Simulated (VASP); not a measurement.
## Gap, carriers and strain in GeI2 (P-3m1)

Aim: the gap of GeI2, the masses at its band edges and their response to strain. The start is a cell from a database of measured crystal structures.

Method: PBEsol; plane waves and PAW (Ge_d, I), in the first sound run; inputs show where later runs differ, in VASP 6.6.1.

The database entry behind the starting cell has ideal inner coordinates that were not refined, so it need not match the best structure at ambient conditions.

## 1. The starting structure

Symmetry: P-3m1, No. 164, trigonal system. Conventional cell: a = 4.130 Å, b = 4.130 Å, c = 6.790 Å, α = 90.00°, β = 90.00°, γ = 120.00°. Nearest to Ge lie 6 I at 2.93 Å. Nearest to I lie 3 Ge at 2.93 Å. Farther neighbours and most contacts between anions are not listed.

Structure file:

```cif
data_structure
_symmetry_space_group_name_H-M 'P-3m1'
_symmetry_Int_Tables_number 164
_cell_length_a 4.1300
_cell_length_b 4.1300
_cell_length_c 6.7900
_cell_angle_alpha 90.000
_cell_angle_beta 90.000
_cell_angle_gamma 120.000
_cell_volume 100.30
loop_
_atom_site_label
_atom_site_type_symbol
_atom_site_symmetry_multiplicity
_atom_site_Wyckoff_symbol
_atom_site_fract_x
_atom_site_fract_y
_atom_site_fract_z
_atom_site_occupancy
Ge1 Ge 1 a 0.00000 0.00000 0.00000 1
I1 I 2 d 0.33333 0.66667 0.25000 1
```

## 2. Relaxation of the atoms

The cell is kept as given; the atoms are relaxed first, so that no residual force shifts the band edges.

Input file INCAR:

```
SYSTEM = GeI2
PREC = Accurate
ENCUT = 410
EDIFF = 1E-06
NELM = 100
ISMEAR = 0
SIGMA = 0.02
LREAL = .FALSE.
ALGO = Normal
GGA = PS
NBANDS = 20
LORBIT = 11
LWAVE = .FALSE.
LCHARG = .FALSE.
KPAR = 4
IBRION = 2
NSW = 40
ISIF = 2
EDIFFG = -0.005
```

Input file POSCAR:

```
GeI2
1.0
    4.1300000360      0.0000000000      0.0000000000
   -2.0650000180      3.5766849490      0.0000000000
    0.0000000000      0.0000000000      6.7900000000
Ge I
1 2
Direct
    0.0000000000      0.0000000000      0.0000000000
    0.3333333330      0.6666666670      0.2500000000
    0.6666666670      0.3333333330      0.7500000000
```

Input file KPOINTS:

```
Automatic mesh
0
Gamma
8 8 4
0 0 0
```

The projector-augmented-wave data sets are Ge_d and I (PBE family, release 64).

Started as:

```sh
$ mpirun -np 4 vasp_std
```

Output:

```text
[banner, memory and clock lines left out]
running    4 mpi-ranks, on    1 nodes
 distrk:  each k-point on    1 cores,    4 groups
 distr:  one band on    1 cores,    1 groups

 POSCAR found type information on POSCAR GeI
 POSCAR found :  2 types and       3 ions
|                                                                             |
|               ----> ADVICE to this user running VASP <----                  |
|                                                                             |
|     You enforced a specific xc type in the INCAR file but a different       |
|     [... a line on the potential file left out ...]
|     I HOPE YOU KNOW WHAT YOU ARE DOING!                                     |
|                                                                             |

 LDA part: xc-table for (Slater+PW92), standard interpolation
 POSCAR, INCAR and KPOINTS ok, starting setup
 FFT: planning ... GRIDC
 FFT: planning ... GRID_SOFT
 FFT: planning ... GRID
 WAVECAR not read
 entering main loop
       N       E                     dE             d eps       ncg     rms          rms(c)
DAV:   1     0.195583870198E+03    0.19558E+03   -0.11309E+04  1644   0.182E+03
DAV:   2     0.162575532362E+02   -0.17933E+03   -0.17095E+03  1640   0.480E+02
DAV:   3    -0.839256822872E+01   -0.24650E+02   -0.24338E+02  1668   0.116E+02
DAV:   4    -0.939962035000E+01   -0.10071E+01   -0.10063E+01  1644   0.267E+01
DAV:   5    -0.943449372380E+01   -0.34873E-01   -0.34872E-01  1940   0.522E+00    0.556E+00
DAV:   6    -0.940747252378E+01    0.27021E-01   -0.74381E-02  1780   0.216E+00    0.357E+00
DAV:   7    -0.940695553792E+01    0.51699E-03   -0.46090E-02  1612   0.114E+00    0.301E-01
DAV:   8    -0.940595044501E+01    0.10051E-02   -0.56071E-03  1640   0.651E-01    0.234E-01
DAV:   9    -0.940604846519E+01   -0.98020E-04   -0.72979E-04  1596   0.157E-01    0.416E-02
DAV:  10    -0.940604322383E+01    0.52414E-05   -0.38713E-05  1660   0.559E-02    0.134E-02
DAV:  11    -0.940604681883E+01   -0.35950E-05   -0.59841E-06  1576   0.150E-02    0.322E-03
DAV:  12    -0.940604695462E+01   -0.13579E-06   -0.26374E-07  1072   0.472E-03
   1 F= -.94060470E+01 E0= -.94060470E+01  d E =-.940605E+01
 curvature:   0.00 expect dE= 0.000E+00 dE for cont linesearch  0.000E+00
 trial: gam= 0.00000 g(F)=  0.835E-02 g(S)=  0.000E+00 ort = 0.000E+00 (trialstep = 0.100E+01)
 search vector abs. value=  0.835E-02
 bond charge predicted
       N       E                     dE             d eps       ncg     rms          rms(c)
DAV:   1    -0.941236671313E+01   -0.63199E-02   -0.28289E-01  1408   0.206E+00    0.192E-01
DAV:   2    -0.941333689855E+01   -0.97019E-03   -0.11054E-02  1612   0.562E-01    0.584E-02
DAV:   3    -0.941332985100E+01    0.70476E-05   -0.21105E-04  1724   0.104E-01    0.378E-02
DAV:   4    -0.941332399204E+01    0.58590E-05   -0.20327E-05  1704   0.247E-02    0.147E-02
DAV:   5    -0.941332240944E+01    0.15826E-05   -0.26415E-06  1452   0.964E-03    0.370E-03
DAV:   6    -0.941332208293E+01    0.32651E-06   -0.36533E-07   944   0.408E-03
   2 F= -.94133221E+01 E0= -.94133221E+01  d E =-.727513E-02
[...]
3 F= -.94225417E+01 E0= -.94225417E+01  d E =-.164948E-01
 curvature:  -1.95 expect dE=-0.796E-05 dE for cont linesearch -0.796E-05
 ZBRENT: extrapolating
 opt :   3.9875  next Energy=    -9.422550 (dE=-0.165E-01)
 bond charge predicted
       N       E                     dE             d eps       ncg     rms          rms(c)
DAV:   1    -0.942254232017E+01    0.60320E-07   -0.22619E-03  1428   0.184E-01    0.232E-02
DAV:   2    -0.942255014186E+01   -0.78217E-05   -0.90056E-05  1620   0.496E-02    0.272E-03
DAV:   3    -0.942255006618E+01    0.75685E-07   -0.16650E-06  1260   0.968E-03
   4 F= -.94225501E+01 E0= -.94225501E+01  d E =-.165031E-01
 curvature:  -2.01 expect dE=-0.278E-08 dE for cont linesearch -0.278E-08
 trial: gam= 0.00000 g(F)=  0.138E-08 g(S)=  0.000E+00 ort =-0.340E-05 (trialstep = 0.160E+01)
 search vector abs. value=  0.148E-08
 reached required accuracy - stopping structural energy minimisation
```

It took 20 s on 4 MPI ranks of Intel Xeon 6975P-C (Granite Rapids), shared host; peak memory 0.87 GiB; 76 s of CPU time.

The logs omit lines about the potential files and the build; timing stands in the text.

Parts of OUTCAR (step 2):

```text
ion  position               nearest neighbor table
   1  0.000  0.000  0.000-   2 2.93   3 2.93   3 2.93   2 2.93   3 2.93   2 2.93
   2  0.333  0.667  0.250-   1 2.93   1 2.93   1 2.93
   3  0.667  0.333  0.750-   1 2.93   1 2.93   1 2.93

  LATTYP: Found a hexagonal cell.
 ALAT       =     4.1300000360
 C/A-ratio  =     1.6440677823

 Subroutine GETGRP returns: Found 12 space group operations
 (whereof 12 operations were pure point group operations)

The static configuration has the point symmetry D_3d.

 Found     35 irreducible k-points:

   k-points           NKPTS =     35   k-points in BZ     NKDIM =     35   number of bands    NBANDS=     20

   dimension x,y,z NGX =    28 NGY =   28 NGZ =   48
   dimension x,y,z NGXF=    56 NGYF=   56 NGZF=   96

   ENCUT  =  410.0 eV  30.13 Ry    5.49 a.u.   6.82  6.82 11.21*2*pi/ulx,y,z

   NELECT =      28.0000    total number of electrons

 k-points in reciprocal lattice and weights: Automatic mesh
   0.00000000  0.00000000  0.00000000       0.004
   0.12500000  0.00000000  0.00000000       0.023
   0.25000000  0.00000000  0.00000000       0.023
   0.37500000  0.00000000  0.00000000       0.023
   0.50000000  0.00000000  0.00000000       0.012
   0.12500000  0.12500000  0.00000000       0.023
   0.25000000  0.12500000  0.00000000       0.047
   0.37500000  0.12500000  0.00000000       0.047
   0.25000000  0.25000000  0.00000000       0.023
[...]
0.25000000  0.25000000  0.50000000       0.023
   0.37500000  0.25000000  0.50000000       0.023

 average (electrostatic) potential at core
       1 -74.9461       2 -91.6602       3 -91.6602

 E-fermi :   3.9301

 k-point     1 :       0.0000    0.0000    0.0000
  band No.  band energies     occupation
    ...
     10       2.4958      2.00000
     11       2.4958      2.00000
     12       2.5256      2.00000
     13       2.6003      2.00000
     14       2.6003      2.00000
     15       5.9258      0.00000
     16       6.4035      0.00000
     17       6.4035      0.00000
     18      10.1250      0.00000
     19      10.7173      0.00000
    ...

 k-point     2 :       0.1250    0.0000    0.0000
  band No.  band energies     occupation
    ...
     10       1.8596      2.00000
     11       2.0390      2.00000
     12       2.6744      2.00000
     13       2.8052      2.00000
     14       3.5206      2.00000
     15       6.0633      0.00000
     16       6.5043      0.00000
     17       6.5420      0.00000
     18       9.9885      0.00000
     19      10.3932      0.00000
    ...

 k-point     3 :       0.2500    0.0000    0.0000
  band No.  band energies     occupation
    ...
     10       0.9205      2.00000
     11       1.5126      2.00000
     12       2.4933      2.00000
     13       2.7703      2.00000
     14       3.4378      2.00000
     15       6.1413      0.00000
     16       6.7654      0.00000
     17       7.1620      0.00000
     18       9.0092      0.00000
     19      10.7740      0.00000
    ...

  Total        0.5782047      0.5782047      0.2695153      0.0000000     -0.0000000      0.0000000
  in kB        9.2361658      9.2361658      4.3052023      0.0000000     -0.0000000      0.0000000
  external PRESSURE =       7.5925113 kB  Pullay stress =       0.0000000 kB

  energy-cutoff  :      410.00
  volume of cell :      100.30
      direct lattice vectors                 reciprocal lattice vectors
     4.130000036  0.000000000  0.000000000     0.242130748  0.139794253  0.000000000
    -2.065000018  3.576684949  0.000000000     0.000000000  0.279588506  0.000000000
     0.000000000  0.000000000  6.790000000     0.000000000  0.000000000  0.147275405

 POSITION                                       TOTAL-FORCE (eV/Angst)
 -----------------------------------------------------------------------------------
      4.13000      0.00000      6.79000        -0.000000      0.000000     -0.000000
     -0.00000      2.38446      1.75409        -0.000000     -0.000000     -0.000120
      2.06500      1.19223      5.03591         0.000000      0.000000      0.000120
 -----------------------------------------------------------------------------------
    total drift:                                0.000000     -0.000000      0.000000

  FREE ENERGIE OF THE ION-ELECTRON SYSTEM (eV)
  ---------------------------------------------------
  free  energy   TOTEN  =        -9.4225500662 eV

  energy  without entropy=       -9.4225500662  energy(sigma->0) =       -9.42255007

 reached required accuracy - stopping structural energy minimisation

 total charge
# of ion       s       p       d       tot
------------------------------------------
    1        1.395   0.657  10.022  12.074
    2        1.519   2.725   0.022   4.266
    3        1.519   2.725   0.022   4.266
--------------------------------------------------
tot          4.433   6.107  10.065  20.606

[... 3 further parts left out ...]
```

The gap is read on the k-mesh alone, so it is an upper bound where the band edges lie off the mesh. The PAW data sets were made with PBE, which is usual practice but a small mismatch for other functionals. The run keeps the 12 symmetry operations of its start, so it cannot find a distortion of lower symmetry.

The steps of the relaxation:

| step | energy less that of the first step (eV) | largest force (eV/Å) |
| --- | --- | --- |
| 1 | 0.0000 | 0.2942 |
| 2 | -0.0073 | 0.2187 |
| 3 | -0.0165 | 0.0065 |
| 4 | -0.0165 | 0.0001 |

The atoms that moved most (Å):

| atom | dx | dy | dz | length |
| --- | --- | --- | --- | --- |
| I2 | 0.000 | 0.000 | 0.057 | 0.057 |
| I3 | 0.000 | 0.000 | -0.057 | 0.057 |

The relaxed structure:

```cif
data_structure
_symmetry_space_group_name_H-M 'P 1'
_symmetry_Int_Tables_number 1
_cell_length_a 4.1300
_cell_length_b 4.1300
_cell_length_c 6.7900
_cell_angle_alpha 90.000
_cell_angle_beta 90.000
_cell_angle_gamma 120.000
_cell_volume 100.30
loop_
_atom_site_label
_atom_site_type_symbol
_atom_site_fract_x
_atom_site_fract_y
_atom_site_fract_z
_atom_site_occupancy
Ge1 Ge 0.00000 0.00000 0.00000 1
I2 I 0.33333 0.66667 0.25833 1
I3 I 0.66667 0.33333 0.74167 1
```

Numbers from this step:

| Item | Value |
| --- | --- |
| SCF cycles | 27 |
| electrons | 28 |
| bands | 20 |
| irreducible k-points | 35 |
| symmetry operations | 12 |
| free energy (TOTEN) | -9.423 eV |
| Fermi energy | 3.930 eV |
| pressure | 0.7593 GPa |
| metallic | no |
| valence top at k | 0, 0, 0.5 |
| conduction bottom at k | 0, 0, 0.5 |
| least direct gap at k | 0, 0, 0.5 |
| gap on the k-mesh | 1.808 eV |
| least direct gap on the k-mesh | 1.808 eV |

The relaxation ends 5.5 meV an atom lower, with a largest force of 1.2e-4 eV/Å.

(Continued in part 2 of 11.)

[Lines on the potential files, build, host, timing and source positions are cut from VASP's logs without a mark.]

[Logs are printed without paths, hosts, clocks, repeated set-up lines and the standing remarks that a program may print on its own settings, such as how far it seeks lower states.]

[Hosts, paths, dates, database ids (printed as entryN), source tags and the programs' standing remarks are cut or masked in the printed files.]

[In band tables of VASP the shares of atoms and orbitals are scaled to a sum of 1 inside the atoms' spheres.]

[Gaps and slopes under strain along one axis are those of the sampled path and mesh points; where strain splits equal valleys, another of them can be the edge.]
